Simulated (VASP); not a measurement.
# Mg2Ti (Fm-3m) in VASP: relaxation of cell and atoms with PBE

Aim: the relaxation of cell and atoms of Mg2Ti with PBE.

Program: VASP 6.6.1. These are calculated values, not measurements. Logs are shortened: lines on timing, memory, paths and dates and some standing lists are left out, and cuts for length are marked.

## 1. The cell of the first run

It takes space group Fm-3m (No. 225, cubic). Conventional cell: a = 5.853 Å, b = 5.853 Å, c = 5.853 Å, α = 90.00°, β = 90.00°, γ = 90.00°. Within 3.3 Å of Mg (site symmetry -43m) lie 4 Ti at 2.53 Å and 6 Mg at 2.93 Å. Within 3.3 Å of Ti (site symmetry m-3m) lie 8 Mg at 2.53 Å.

The cell is a made-up structure, not a measured phase.

## 2. Relaxation of cell and atoms, PBE

Input file INCAR:

```
SYSTEM = Mg2Ti
ALGO     = Normal         ! electronic algorithm
EDIFF    = 1E-7           ! SCF threshold, eV
EDIFFG   = -0.04          ! ionic threshold
ENCUT    = 600            ! plane-wave cutoff, eV
GGA      = PE             ! functional
GGA_COMPAT= .False.      
IBRION   = 2              ! ionic algorithm
ISIF     = 3              ! what is computed and relaxed
ISMEAR   = 0              ! smearing method
LASPH    = .True.         ! aspherical terms in the spheres
LCHARG   = .False.        ! write CHGCAR
LREAL    = .False.        ! projectors in reciprocal space
LWAVE    = .False.        ! write WAVECAR
NELM     = 120            ! most SCF steps
NELMIN   = 4            
NSW      = 90             ! ionic steps
PREC     = Accurate       ! precision mode
SIGMA    = 0.1            ! smearing width, eV
```

Input file KPOINTS:

```
k-points
0
Gamma
  6 6 6
  0 0 0
```

Input file POSCAR:

```
Mg2Ti
1.0
    0.0000000000      2.9265807400      2.9265807400
    2.9265807400      0.0000000000      2.9265807400
    2.9265807400      2.9265807400      0.0000000000
Mg Ti
2 1
Direct
    0.7500000000      0.7500000000      0.7500000000
    0.2500000000      0.2500000000      0.2500000000
    0.0000000000      0.0000000000      0.0000000000
```

Potentials or basis: VASP PAW PBE potentials, release 64 (Mg, Ti_sv).

Launch:

```
cat potpaw_PBE.64/Mg/POTCAR potpaw_PBE.64/Ti_sv/POTCAR > POTCAR
mpirun -np 1 vasp_std > vasp.out
```

OUTCAR:

```text
SYSTEM = Mg2Ti
   EDIFF = 1E-7
   EDIFFG = -0.04
   ENCUT = 600
   GGA = PE
   IBRION = 2
   ISIF = 3
   ISMEAR = 0
   LASPH = .True.
   LREAL = .False.
   NELM = 120
   NELMIN = 4
   NSW = 90
   PREC = Accurate

 ion  position               nearest neighbor table
   1  0.750  0.750  0.750-   3 2.53   3 2.53   3 2.53   3 2.53   2 2.93   2 2.93   2 2.93   2 2.93
                             2 2.93   2 2.93
   2  0.250  0.250  0.250-   3 2.53   3 2.53   3 2.53   3 2.53   1 2.93   1 2.93   1 2.93   1 2.93
                             1 2.93   1 2.93
   3  0.000  0.000  0.000-   1 2.53   1 2.53   1 2.53   1 2.53   2 2.53   2 2.53   2 2.53   2 2.53

  LATTYP: Found a face centered cubic cell.
 ALAT       =     5.8531614800

  Lattice vectors:

 A1 = (   0.0000000000,   2.9265807400,   2.9265807400)
 A2 = (   2.9265807400,   0.0000000000,   2.9265807400)
 A3 = (   2.9265807400,   2.9265807400,   0.0000000000)

Analysis of symmetry for initial positions (statically):
=====================================================================
 Subroutine PRICEL returns:
 Original cell was already a primitive cell.

 Routine SETGRP: Setting up the symmetry group for a
 face centered cubic supercell.

 Subroutine GETGRP returns: Found 48 space group operations
 (whereof 48 operations were pure point group operations)
 out of a pool of 48 trial point group operations.

The static configuration has the point symmetry O_h .

Analysis of symmetry for dynamics (positions and initial velocities):
=====================================================================
 Subroutine PRICEL returns:
 Original cell was already a primitive cell.

 Routine SETGRP: Setting up the symmetry group for a
 face centered cubic supercell.

 Subroutine GETGRP returns: Found 48 space group operations
 (whereof 48 operations were pure point group operations)
 out of a pool of 48 trial point group operations.

The dynamic configuration has the point symmetry O_h .

 Subroutine INISYM returns: Found 48 space group operations
 (whereof 48 operations are pure point group operations),
 and found     1 'primitive' translations

----------------------------------------------------------------------------------------

                                     Primitive cell

  volume of cell :      50.1316

  direct lattice vectors                    reciprocal lattice vectors
     0.000000000  2.926580740  2.926580740    -0.170847841  0.170847841  0.170847841
     2.926580740  0.000000000  2.926580740     0.170847841 -0.170847841  0.170847841
     2.926580740  2.926580740  0.000000000     0.170847841  0.170847841 -0.170847841

  length of vectors
     4.138810174  4.138810174  4.138810174     0.295917140  0.295917140  0.295917140

  position of ions in fractional coordinates (direct lattice)
     0.750000000  0.750000000  0.750000000
     0.250000000  0.250000000  0.250000000
     0.000000000  0.000000000  0.000000000

  ion indices of the primitive-cell ions
   primitive index   ion index
                 1           1
                 2           2
                 3           3

----------------------------------------------------------------------------------------

 KPOINTS: k-points

Automatic generation of k-mesh.
 Grid dimensions read from file:
 generate k-points for:    6    6    6

 Generating k-lattice:

  Cartesian coordinates                     Fractional coordinates (reciprocal lattice)
    -0.028474640  0.028474640  0.028474640     0.166666667  0.000000000  0.000000000
     0.028474640 -0.028474640  0.028474640     0.000000000  0.166666667  0.000000000
     0.028474640  0.028474640 -0.028474640     0.000000000  0.000000000  0.166666667

  Length of vectors
     0.049319523  0.049319523  0.049319523

  Shift w.r.t. Gamma in fractional coordinates (k-lattice)
     0.000000000  0.000000000  0.000000000

 Subroutine IBZKPT returns following result:
 ===========================================

 Found     16 irreducible k-points:

 Following reciprocal coordinates:
            Coordinates               Weight
  0.000000  0.000000  0.000000      1.000000
  0.166667  0.000000  0.000000      8.000000
  0.333333  0.000000  0.000000      8.000000
  0.500000  0.000000  0.000000      4.000000
  0.166667  0.166667  0.000000      6.000000
  0.333333  0.166667  0.000000     24.000000
[... 8 lines left out ...]
 -0.333333  0.333333  0.166667     24.000000
 -0.333333  0.500000  0.166667     12.000000
   k-points           NKPTS =     16   k-points in BZ     NKDIM =     16   number of bands    NBANDS=     12
   number of dos      NEDOS =    301   number of ions     NIONS =      3
   total plane-waves  NPLWV =  46656
   dimension x,y,z NGX =    36 NGY =   36 NGZ =   36
   dimension x,y,z NGXF=    72 NGYF=   72 NGZF=   72
   ions per type =               2   1
   NGX,Y,Z   is equivalent  to a cutoff of  14.46, 14.46, 14.46 a.u.
   NGXF,Y,Z  is equivalent  to a cutoff of  28.92, 28.92, 28.92 a.u.
 SYSTEM =  Mg2Ti
   PREC   = accura    normal or accurate (medium, high low for compatibility)
   ISTART =      0    job   : 0-new  1-cont  2-samecut
   ICHARG =      2    charge: 1-file 2-atom 10-const
   ISPIN  =      1    spin polarized calculation?
   LNONCOLLINEAR =      F non collinear calculations
   LSORBIT =      F    spin-orbit coupling
   LASPH  =      T    aspherical Exc in radial PAW
   ENCUT  =  600.0 eV  44.10 Ry    6.64 a.u.   8.27  8.27  8.27*2*pi/ulx,y,z
   NELM   =    120;   NELMIN=  4; NELMDL= -5     # of ELM steps
   EDIFF  = 0.1E-06   stopping-criterion for ELM
   LREAL  =      F    real-space projection
   EDIFFG = -.4E-01   stopping-criterion for IOM
   NSW    =     90    number of steps for IOM
   IBRION =      2    ionic relax: 0-MD 1-quasi-New 2-CG
   NFREE  =      1    steps in history (QN), initial steepest desc. (CG)
   ISIF   =      3    stress and relaxation
   ISYM   =      2    0-nonsym 1-usesym 2-fastsym
   POTIM  = 0.5000    time-step for ionic-motion
   TEBEG  =    0.0;   TEEND  =   0.0 temperature during run
   PSTRESS=    0.0 pullay stress
   NELECT =      16.0000    total number of electrons
   NUPDOWN=      -1.0000    fix difference up-down
   EMIN   =  10.00;   EMAX   =-10.00  energy-range for DOS
   EFERMI =   0.00;   METHOD = LEGACY
   ISMEAR =     0;   SIGMA  =   0.10  broadening in eV -4-tet -1-fermi 0-gaus
   EFERMI_NEDOS =   21; number of points for ismear=-14 and -15
   IALGO  =     38    algorithm
   IMIX   =      4    mixing-type and parameters
     AMIX     =   0.40;   BMIX     =  1.00
     AMIX_MAG =   1.60;   BMIX_MAG =  1.00
  volume/ion in A,a.u.               =      16.71       112.77
  Fermi-wavevector in a.u.,A,eV,Ry     =   1.118779  2.114186 17.029957  1.251667
  Thomas-Fermi vector in A             =   2.255413
   LORBIT       =      0    0 simple, 1 ext, 2 COOP (PROOUT), +10 PAW based schemes
   GGA     = PE    functional components
   LHFCALC =     F    Hartree Fock is set to
   AEXX    =    0.0000 exact exchange contribution
   IVDW    =     0    specifies the selected vdW correction
   LEPSILON=     F    determine dielectric tensor
   LRPA    =     F    only Hartree local field effects (RPA)
 conjugate gradient relaxation of ions
 non-spin polarized calculation
 Gauss-broadening in eV      SIGMA  =   0.10
  energy-cutoff  :      600.00
  volume of cell :       50.13
 maximum number of plane-waves:      1687
 NGX is ok and might be reduce to    36
   NGX = 17   NGY = 17   NGZ = 17

--------------------------------------- Ionic step        1  -------------------------------------------

 number of electron      16.0000002 magnetization

 Free energy of the ion-electron system (eV)
  ---------------------------------------------------
  ext. energy  EPLUGINS =         0.00000000
  ---------------------------------------------------
  free energy    TOTEN  =        -6.40391745 eV

  energy without entropy =       -6.38184262  energy(sigma->0) =       -6.39288004

 E-fermi :   5.3971     XC(G=0): -10.1345

 val. band max:        5.3878173939   @ k =   0.5000   0.3333   0.0000
 cond. band min:       5.4104610252   @ k =   0.1667   0.1667   0.0000
 fundamental gap:      0.0226436313
 Fermi energy:         5.3970726753

 k-point     1 :       0.0000    0.0000    0.0000
  band No.  band energies     occupation
      1     -51.0703      2.00000
      2     -27.4380      2.00000
      3     -27.4380      2.00000
      4     -27.4380      2.00000
      5      -1.7122      2.00000
      6       4.6691      2.00000
      7       4.6691      2.00000
      8       4.6691      2.00000
      9       5.8828      0.00000
     10       5.8828      0.00000
     11      10.8410      0.00000
     12      10.8410      0.00000

 k-point     2 :       0.1667    0.0000    0.0000
  band No.  band energies     occupation
      1     -51.0700      2.00000
      2     -27.4428      2.00000
      3     -27.4386      2.00000
      4     -27.4386      2.00000
      5      -1.3204      2.00000
      6       4.3478      2.00000
      7       4.7797      2.00000
      8       4.7797      2.00000
      9       5.8162      0.00000
     10       5.8162      0.00000
     11       8.9489      0.00000
     12      10.6425      0.00000
[... 258 lines left out ...]
 VOLUME and BASIS-vectors are now :
 -----------------------------------------------------------------------------
  energy-cutoff  :      600.00
  volume of cell :       78.83
      direct lattice vectors                 reciprocal lattice vectors
     0.000000000  3.403169403  3.403169403    -0.146921866  0.146921866  0.146921866
     3.403169403 -0.000000000  3.403169403     0.146921866 -0.146921866  0.146921866
     3.403169403  3.403169403  0.000000000     0.146921866  0.146921866 -0.146921866

 POSITION                                       TOTAL-FORCE (eV/Angst)
 -----------------------------------------------------------------------------------
      5.10475      5.10475      5.10475        -0.000000     -0.000000     -0.000000
      1.70158      1.70158      1.70158         0.000000      0.000000      0.000000
      6.80634      3.40317      3.40317        -0.000000     -0.000000     -0.000000
 -----------------------------------------------------------------------------------
    total drift:                                0.000000      0.000000      0.000000

  FREE ENERGIE OF THE ION-ELECTRON SYSTEM (eV)
  ---------------------------------------------------
  free  energy   TOTEN  =        -8.3325131478 eV

  energy  without entropy=       -8.3208060568  energy(sigma->0) =       -8.32665960

--------------------------------------- Ionic step        3  -------------------------------------------

 number of electron      16.0000006 magnetization

 Free energy of the ion-electron system (eV)
  ---------------------------------------------------
  ext. energy  EPLUGINS =         0.00000000
  ---------------------------------------------------
  free energy    TOTEN  =        -8.34108867 eV

  energy without entropy =       -8.33109207  energy(sigma->0) =       -8.33609037

 E-fermi :   2.6201     XC(G=0):  -8.6071

 val. band max:        2.5545476722   @ k =   0.3333   0.3333   0.0000
 cond. band min:       2.7383742254   @ k =   0.5000   0.3333   0.1667
 fundamental gap:      0.1838265532
 Fermi energy:         2.6201084631

 k-point     1 :       0.0000    0.0000    0.0000
  band No.  band energies     occupation
      1     -54.5139      2.00000
      2     -30.7897      2.00000
      3     -30.7897      2.00000
      4     -30.7897      2.00000
      5      -3.0874      2.00000
      6       2.1676      2.00000
      7       2.1676      2.00000
      8       2.1676      2.00000
      9       3.1548      0.00000
     10       3.1548      0.00000
     11       6.8203      0.00000
     12       6.8203      0.00000

 k-point     2 :       0.1667    0.0000    0.0000
  band No.  band energies     occupation
      1     -54.5139      2.00000
      2     -30.7904      2.00000
      3     -30.7898      2.00000
      4     -30.7898      2.00000
      5      -2.8022      2.00000
      6       1.8549      2.00000
      7       2.2487      2.00000
      8       2.2487      2.00000
      9       3.1138      0.00000
     10       3.1138      0.00000
     11       5.0772      0.00000
     12       6.3746      0.00000
[... 221 lines left out ...]
 VOLUME and BASIS-vectors are now :
 -----------------------------------------------------------------------------
  energy-cutoff  :      600.00
  volume of cell :       75.86
      direct lattice vectors                 reciprocal lattice vectors
     0.000000000  3.359853766  3.359853766    -0.148816001  0.148816001  0.148816001
     3.359853766 -0.000000000  3.359853766     0.148816001 -0.148816001  0.148816001
     3.359853766  3.359853766  0.000000000     0.148816001  0.148816001 -0.148816001

 POSITION                                       TOTAL-FORCE (eV/Angst)
 -----------------------------------------------------------------------------------
      5.03978      5.03978      5.03978         0.000000     -0.000000      0.000000
      1.67993      1.67993      1.67993        -0.000000      0.000000      0.000000
      0.00000      0.00000      0.00000        -0.000000     -0.000000     -0.000000
 -----------------------------------------------------------------------------------
    total drift:                               -0.000000      0.000000      0.000000

  FREE ENERGIE OF THE ION-ELECTRON SYSTEM (eV)
  ---------------------------------------------------
  free  energy   TOTEN  =        -8.3410886708 eV

  energy  without entropy=       -8.3310920693  energy(sigma->0) =       -8.33609037

 reached required accuracy - stopping structural energy minimisation
```

Run time: 31 s. Hardware: 1 thread of Intel Xeon 6975P-C (Granite Rapids), shared host; peak memory 0.21 GiB.

Results:

```
Free energy                           : -8.3411 eV
Relaxed volume                        : 25.29 Å³/atom
Relaxed cell                          : a = 4.752 Å, b = 4.752 Å, c = 4.752 Å, α = 60.00°, β = 60.00°, γ = 60.00°
Space group after relaxing (to 0.1 Å) : Fm-3m (No. 225)
Energy gained by relaxing             : 645.7 meV/atom
Ionic steps                           : 3
Pressure after relaxing               : 0.2 GPa
Band gap on the k mesh                : zero (bands 8 and 9 overlap by 0.48 eV)
```

The path:
```csv
step,energy change (eV),largest force (eV/Å),pressure (GPa),volume (Å³)
1,0.0000,0.0000,32.36,50.13
2,-1.9286,0.0000,-1.13,78.83
3,-1.9372,0.0000,0.23,75.86
```

Final structure:
```yaml
crystal:
  lattice:
    - [0.00000, 3.35985, 3.35985]
    - [3.35985, 0.00000, 3.35985]
    - [3.35985, 3.35985, 0.00000]
  atoms:
    - { symbol: Mg, position: [0.75000, 0.75000, 0.75000] }
    - { symbol: Mg, position: [0.25000, 0.25000, 0.25000] }
    - { symbol: Ti, position: [0.00000, 0.00000, 0.00000] }
```

Levels at points of the mesh, in eV from the Fermi level:
```csv
k point,band 6,band 7,band 8,band 9,band 10,band 11
"(0.00, 0.00, 0.00)",-0.45,-0.45,-0.45,0.53,0.53,4.20
"(0.50, 0.00, 0.00)",-2.91,-0.26,-0.26,0.46,0.73,0.73
"(0.50, 0.50, 0.00)",-2.35,-1.40,0.41,0.53,0.53,0.60
```

Caveat: the volume moved by over 15 % at a fixed basis, so the end points are rough.
